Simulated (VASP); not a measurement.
# TaTiSe4 (Cmmm) in VASP: a series of runs

TaTiSe4 is run at these levels: PBE; tasks: relaxation of cell and atoms.

All numbers are computed with VASP 6.6.1; they aren't measurements. Logs are shortened: lines on timing, memory, paths and dates and some standing lists are left out, and cuts for length are marked.

## Step 1: The cell of the first run

It takes space group Cmmm (No. 65, orthorhombic). Conventional cell: a = 8.830 Å, b = 9.016 Å, c = 3.521 Å, α = 90.00°, β = 90.00°, γ = 90.00°. Within 3.3 Å of Ti (site symmetry mmm) lie 6 Se at 2.50 to 2.67 Å. Within 3.6 Å of Ta (site symmetry mmm) lie 6 Se at 2.55 to 2.64 Å and 2 Ta at 3.52 Å. Se (site symmetry m2m) has 2 Ta at 2.55 Å and 1 Ti at 2.67 Å and 11 Se at 3.52 to 3.68 Å within 3.7 Å. Within 3.3 Å of Se (site symmetry 2mm) lie 2 Ti at 2.50 Å and 1 Ta at 2.64 Å.

## Step 2: Relaxation of cell and atoms, PBE

Input file INCAR:

```
PREC     = Accurate       # precision mode
ENCUT    = 500            # plane-wave cutoff, eV
EDIFF    = 1E-7           # SCF threshold, eV
ISMEAR   = -1             # smearing method
SIGMA    = 0.15           # smearing width, eV
LREAL    = False          # projectors in reciprocal space
LASPH    = True           # aspherical terms in the spheres
NELM     = 120            # most SCF steps
ALGO     = Normal         # electronic algorithm
ISIF     = 3              # what is computed and relaxed
LWAVE    = False          # write WAVECAR
LCHARG   = False          # write CHGCAR
GGA      = PE             # functional
IBRION   = 2              # ionic algorithm
NSW      = 80             # ionic steps
EDIFFG   = -0.001         # ionic threshold
GGA_COMPAT= False        
NELMIN   = 4
```

Input file KPOINTS:

```
regular mesh
0
Gamma
  6 6 10
```

Input file POSCAR:

```
TaTiSe4
1.0
    4.4148776363     -4.5078202088      0.0000000000
    4.4148776363      4.5078202088      0.0000000000
    0.0000000000      0.0000000000      3.5213478468
Ti Ta Se
1 1 4
Direct
    0.0000000000      0.0000000000      0.0000000000
    0.5000000000      0.5000000000      0.5000000000
    0.2959841763      0.7040158237      0.0000000000
    0.7984703396      0.7984703396      0.5000000000
    0.2015296604      0.2015296604      0.5000000000
    0.7040158237      0.2959841763      0.0000000000
```

Potentials or basis: VASP PAW PBE potentials, release 64 (Ti_sv, Ta_pv, Se).

Command:

```sh
$ cat potpaw_PBE.64/Ti_sv/POTCAR potpaw_PBE.64/Ta_pv/POTCAR potpaw_PBE.64/Se/POTCAR > POTCAR
$ mpirun -np 1 vasp_std > vasp.out
```

OUTCAR:

```text
PREC = Accurate
   ENCUT = 500
   EDIFF = 1E-7
   ISMEAR = -1
   LREAL = False
   LASPH = True
   NELM = 120
   ISIF = 3
   GGA = PE
   IBRION = 2
   NSW = 80
   EDIFFG = -0.001
   NELMIN = 4

 ion  position               nearest neighbor table
   1  0.000  0.000  0.000-   4 2.50   5 2.50   4 2.50   5 2.50   3 2.67   6 2.67
   2  0.500  0.500  0.500-   3 2.55   6 2.55   3 2.55   6 2.55   5 2.64   4 2.64
   3  0.296  0.704  0.000-   2 2.55   2 2.55   1 2.67
   4  0.798  0.798  0.500-   1 2.50   1 2.50   2 2.64
   5  0.202  0.202  0.500-   1 2.50   1 2.50   2 2.64
   6  0.704  0.296  0.000-   2 2.55   2 2.55   1 2.67

  LATTYP: Found a base centered orthorhombic cell.
 ALAT       =     8.8297552726
 B/A-ratio  =     1.0210521288
 C/A-ratio  =     0.3988046937

  Lattice vectors:

 A1 = (   4.4148776363,  -4.5078202088,   0.0000000000)
 A2 = (   4.4148776363,   4.5078202088,   0.0000000000)
 A3 = (   0.0000000000,   0.0000000000,   3.5213478468)

Analysis of symmetry for initial positions (statically):
=====================================================================
 Subroutine PRICEL returns:
 Original cell was already a primitive cell.

 Routine SETGRP: Setting up the symmetry group for a
 base centered orthorhombic supercell.

 Subroutine GETGRP returns: Found  8 space group operations
 (whereof  8 operations were pure point group operations)
 out of a pool of  8 trial point group operations.

The static configuration has the point symmetry D_2h.

Analysis of symmetry for dynamics (positions and initial velocities):
=====================================================================
 Subroutine PRICEL returns:
 Original cell was already a primitive cell.

 Routine SETGRP: Setting up the symmetry group for a
 base centered orthorhombic supercell.

 Subroutine GETGRP returns: Found  8 space group operations
 (whereof  8 operations were pure point group operations)
 out of a pool of  8 trial point group operations.

The dynamic configuration has the point symmetry D_2h.

 Subroutine INISYM returns: Found  8 space group operations
 (whereof  8 operations are pure point group operations),
 and found     1 'primitive' translations

----------------------------------------------------------------------------------------

                                     Primitive cell

  volume of cell :     140.1600

  direct lattice vectors                    reciprocal lattice vectors
     4.414877636 -4.507820209  0.000000000     0.113253422 -0.110918355  0.000000000
     4.414877636  4.507820209  0.000000000     0.113253422  0.110918355  0.000000000
     0.000000000  0.000000000  3.521347847     0.000000000  0.000000000  0.283982169

  length of vectors
     6.309642429  6.309642429  3.521347847     0.158521983  0.158521983  0.283982169

  position of ions in fractional coordinates (direct lattice)
     0.000000000  0.000000000  0.000000000
     0.500000000  0.500000000  0.500000000
     0.295984176  0.704015824  0.000000000
     0.798470340  0.798470340  0.500000000
     0.201529660  0.201529660  0.500000000
     0.704015824  0.295984176  0.000000000

  ion indices of the primitive-cell ions
   primitive index   ion index
                 1           1
                 2           2
                 3           3
                 4           4
                 5           5
                 6           6

----------------------------------------------------------------------------------------

 KPOINTS: regular mesh

Automatic generation of k-mesh.
 Grid dimensions read from file:
 generate k-points for:    6    6   10

 Generating k-lattice:

  Cartesian coordinates                     Fractional coordinates (reciprocal lattice)
     0.018875570 -0.018486392  0.000000000     0.166666667 -0.000000000  0.000000000
     0.018875570  0.018486392  0.000000000    -0.000000000  0.166666667  0.000000000
     0.000000000  0.000000000  0.028398217     0.000000000  0.000000000  0.100000000

  Length of vectors
     0.026420330  0.026420330  0.028398217

  Shift w.r.t. Gamma in fractional coordinates (k-lattice)
     0.000000000  0.000000000  0.000000000

 Subroutine IBZKPT returns following result:
 ===========================================

 Found     78 irreducible k-points:

 Following reciprocal coordinates:
            Coordinates               Weight
  0.000000  0.000000  0.000000      1.000000
  0.166667 -0.000000  0.000000      4.000000
  0.333333 -0.000000  0.000000      4.000000
  0.500000 -0.000000  0.000000      2.000000
  0.166667  0.166667  0.000000      2.000000
  0.333333  0.166667  0.000000      4.000000
[... 16 lines left out ...]
  0.333333  0.333333  0.100000      4.000000
  0.500000  0.333333  0.100000      8.000000
 [... further k-points ...]
   k-points           NKPTS =     78   k-points in BZ     NKDIM =     78   number of bands    NBANDS=     28
   number of dos      NEDOS =    301   number of ions     NIONS =      6
   total plane-waves  NPLWV =  64512
   dimension x,y,z NGX =    48 NGY =   48 NGZ =   28
   dimension x,y,z NGXF=    96 NGYF=   96 NGZF=   56
   ions per type =               1   1   4
   NGX,Y,Z   is equivalent  to a cutoff of  12.65, 12.65, 13.22 a.u.
   NGXF,Y,Z  is equivalent  to a cutoff of  25.29, 25.29, 26.44 a.u.
 SYSTEM =  unknown system
   PREC   = accura    normal or accurate (medium, high low for compatibility)
   ISTART =      0    job   : 0-new  1-cont  2-samecut
   ICHARG =      2    charge: 1-file 2-atom 10-const
   ISPIN  =      1    spin polarized calculation?
   LNONCOLLINEAR =      F non collinear calculations
   LSORBIT =      F    spin-orbit coupling
   LASPH  =      T    aspherical Exc in radial PAW
   ENCUT  =  500.0 eV  36.75 Ry    6.06 a.u.  11.50 11.50  6.42*2*pi/ulx,y,z
   NELM   =    120;   NELMIN=  4; NELMDL= -5     # of ELM steps
   EDIFF  = 0.1E-06   stopping-criterion for ELM
   LREAL  =      F    real-space projection
   EDIFFG = -.1E-02   stopping-criterion for IOM
   NSW    =     80    number of steps for IOM
   IBRION =      2    ionic relax: 0-MD 1-quasi-New 2-CG
   NFREE  =      1    steps in history (QN), initial steepest desc. (CG)
   ISIF   =      3    stress and relaxation
   ISYM   =      2    0-nonsym 1-usesym 2-fastsym
   POTIM  = 0.5000    time-step for ionic-motion
   TEBEG  =    0.0;   TEEND  =   0.0 temperature during run
   PSTRESS=    0.0 pullay stress
   NELECT =      47.0000    total number of electrons
   NUPDOWN=      -1.0000    fix difference up-down
   EMIN   =  10.00;   EMAX   =-10.00  energy-range for DOS
   EFERMI =   0.00;   METHOD = LEGACY
   ISMEAR =    -1;   SIGMA  =   0.15  broadening in eV -4-tet -1-fermi 0-gaus
   EFERMI_NEDOS =   21; number of points for ismear=-14 and -15
   IALGO  =     38    algorithm
   IMIX   =      4    mixing-type and parameters
     AMIX     =   0.40;   BMIX     =  1.00
     AMIX_MAG =   1.60;   BMIX_MAG =  1.00
  volume/ion in A,a.u.               =      23.36       157.64
  Fermi-wavevector in a.u.,A,eV,Ry     =   1.137364  2.149306 17.600447  1.293596
  Thomas-Fermi vector in A             =   2.274069
   LORBIT       =      0    0 simple, 1 ext, 2 COOP (PROOUT), +10 PAW based schemes
   GGA     = PE    functional components
   LHFCALC =     F    Hartree Fock is set to
   AEXX    =    0.0000 exact exchange contribution
   IVDW    =     0    specifies the selected vdW correction
   LEPSILON=     F    determine dielectric tensor
   LRPA    =     F    only Hartree local field effects (RPA)
 conjugate gradient relaxation of ions
 non-spin polarized calculation
  energy-cutoff  :      500.00
  volume of cell :      140.16
 maximum number of plane-waves:      3579
 NGX is ok and might be reduce to    48
   NGX = 23   NGY = 23   NGZ = 13

--------------------------------------- Ionic step        1  -------------------------------------------

 number of electron      46.9999987 magnetization

 Free energy of the ion-electron system (eV)
  ---------------------------------------------------
  ext. energy  EPLUGINS =         0.00000000
  ---------------------------------------------------
  free energy    TOTEN  =       -38.56842847 eV

  energy without entropy =      -38.34455322  energy(sigma->0) =      -38.45649085

------------------------ aborting loop because EDIFF is reached ----------------------------------------

  FORCE on cell =-STRESS in cart. coord.  units (eV):
  Direction    XX          YY          ZZ          XY          YZ          ZX
  --------------------------------------------------------------------------------------
  -------------------------------------------------------------------------------------
  Total        0.1419570      0.1720830      0.4153518      0.0000000      0.0000000      0.0000000
  in kB        1.6227183      1.9670903      4.7479104      0.0000000      0.0000000      0.0000000
  external PRESSURE =       2.7792397 kB  Pullay stress =       0.0000000 kB
[... 101 lines left out ...]
  FREE ENERGIE OF THE ION-ELECTRON SYSTEM (eV)
  ---------------------------------------------------
  free  energy   TOTEN  =       -38.5690051651 eV

  energy  without entropy=      -38.3435600262  energy(sigma->0) =      -38.45628260

[... ionic steps 4 to 11 ...]

--------------------------------------- Ionic step       12  -------------------------------------------

 number of electron      46.9999987 magnetization

------------------------ aborting loop because EDIFF is reached ----------------------------------------

  FORCE on cell =-STRESS in cart. coord.  units (eV):
  Direction    XX          YY          ZZ          XY          YZ          ZX
  --------------------------------------------------------------------------------------
  -------------------------------------------------------------------------------------
  Total        0.0037535      0.0074353      0.0055871      0.0000000      0.0000000      0.0000000
  in kB        0.0428017      0.0847848      0.0637100      0.0000000      0.0000000      0.0000000
  external PRESSURE =       0.0637655 kB  Pullay stress =       0.0000000 kB
[... 65 lines left out ...]
  energy  without entropy=      -38.3430907148  energy(sigma->0) =      -38.45610708

--------------------------------------- Ionic step       14  -------------------------------------------

 number of electron      46.9999987 magnetization

 Free energy of the ion-electron system (eV)
  ---------------------------------------------------
  ext. energy  EPLUGINS =         0.00000000
  ---------------------------------------------------
  free energy    TOTEN  =       -38.56912330 eV

  energy without entropy =      -38.34308350  energy(sigma->0) =      -38.45610340

 E-fermi :   4.1550     XC(G=0):  -9.7767

 val. band max:        4.1538182899   @ k =  -0.3333   0.3333   0.4000
 cond. band min:       4.1590616345   @ k =   0.3333   0.3333   0.4000
 fundamental gap:      0.0052433445
 Fermi energy:         4.1549643574

 k-point     1 :       0.0000    0.0000    0.0000
  band No.  band energies     occupation
      1     -53.5362      2.00000
      2     -31.4217      2.00000
      3     -31.3676      2.00000
      4     -31.2349      2.00000
      5     -29.8476      2.00000
      6     -29.8139      2.00000
[... 733 lines left out ...]
     27       4.7776      0.03101
     28       5.8139      0.00003

 [... further k-points ...]

------------------------ aborting loop because EDIFF is reached ----------------------------------------

  FORCE on cell =-STRESS in cart. coord.  units (eV):
  Direction    XX          YY          ZZ          XY          YZ          ZX
  --------------------------------------------------------------------------------------
  -------------------------------------------------------------------------------------
  Total       -0.0028827      0.0031533      0.0013283     -0.0000000      0.0000000      0.0000000
  in kB       -0.0328697      0.0359548      0.0151460     -0.0000000      0.0000000      0.0000000
  external PRESSURE =       0.0060770 kB  Pullay stress =       0.0000000 kB
[... 21 lines left out ...]
  FREE ENERGIE OF THE ION-ELECTRON SYSTEM (eV)
  ---------------------------------------------------
  free  energy   TOTEN  =       -38.5691233006 eV

  energy  without entropy=      -38.3430835025  energy(sigma->0) =      -38.45610340

 reached required accuracy - stopping structural energy minimisation
```

Run time: 19 min. Hardware: 1 thread of Intel Xeon 6975P-C (Granite Rapids), shared host; peak memory 0.47 GiB.

What came out:

| Property | Result |
| --- | --- |
| Free energy | -38.5691 eV |
| Relaxed volume | 23.42 Å³/atom |
| Relaxed cell | a = 6.309 Å, b = 6.309 Å, c = 3.531 Å, α = 90.00°, β = 90.00°, γ = 91.18° |
| Space group after relaxing (to 0.1 Å) | Cmmm (No. 65) |
| Energy gained by relaxing | 0.1 meV/atom |
| Ionic steps | 14 |
| Pressure after relaxing | 0.0 GPa |
| Band gap on the k mesh | zero (an odd number of electrons rules out a gap without spin polarisation) |

Step by step:
```
step  energy change (eV)  largest force (eV/Å)  pressure (GPa)  volume (Å³)
   1              0.0000                0.0459            0.28       140.16
   2             -0.0002                0.0456           -0.31       140.98
   3             -0.0006                0.0177           -0.05       140.60
   4             -0.0007                0.0006           -0.01       140.54
   5             -0.0007                0.0031            0.00       140.52
   6             -0.0007                0.0104            0.01       140.49
   7             -0.0007                0.0058            0.00       140.51
   8             -0.0007                0.0054            0.00       140.51
   9             -0.0007                0.0028            0.00       140.52
  10             -0.0007                0.0013           -0.01       140.53
  11             -0.0007                0.0014           -0.01       140.52
  12             -0.0007                0.0009            0.01       140.50
  13             -0.0007                0.0003            0.01       140.51
  14             -0.0007                0.0006            0.00       140.51
```

Final structure:
```yaml
crystal:
  lattice:
    - [4.41486, -4.50672, 0.00000]
    - [4.41486, 4.50672, 0.00000]
    - [0.00000, 0.00000, 3.53112]
  atoms:
    - { symbol: Ti, position: [0.00000, 0.00000, 0.00000] }
    - { symbol: Ta, position: [0.50000, 0.50000, 0.50000] }
    - { symbol: Se, position: [0.29586, 0.70414, 0.00000] }
    - { symbol: Se, position: [0.79824, 0.79824, 0.50000] }
    - { symbol: Se, position: [0.20176, 0.20176, 0.50000] }
    - { symbol: Se, position: [0.70414, 0.29586, 0.00000] }
```

Caveat: spin-orbit coupling is left out, which moves the levels of the heavy elements.

(Continued in part 2 of 2.)
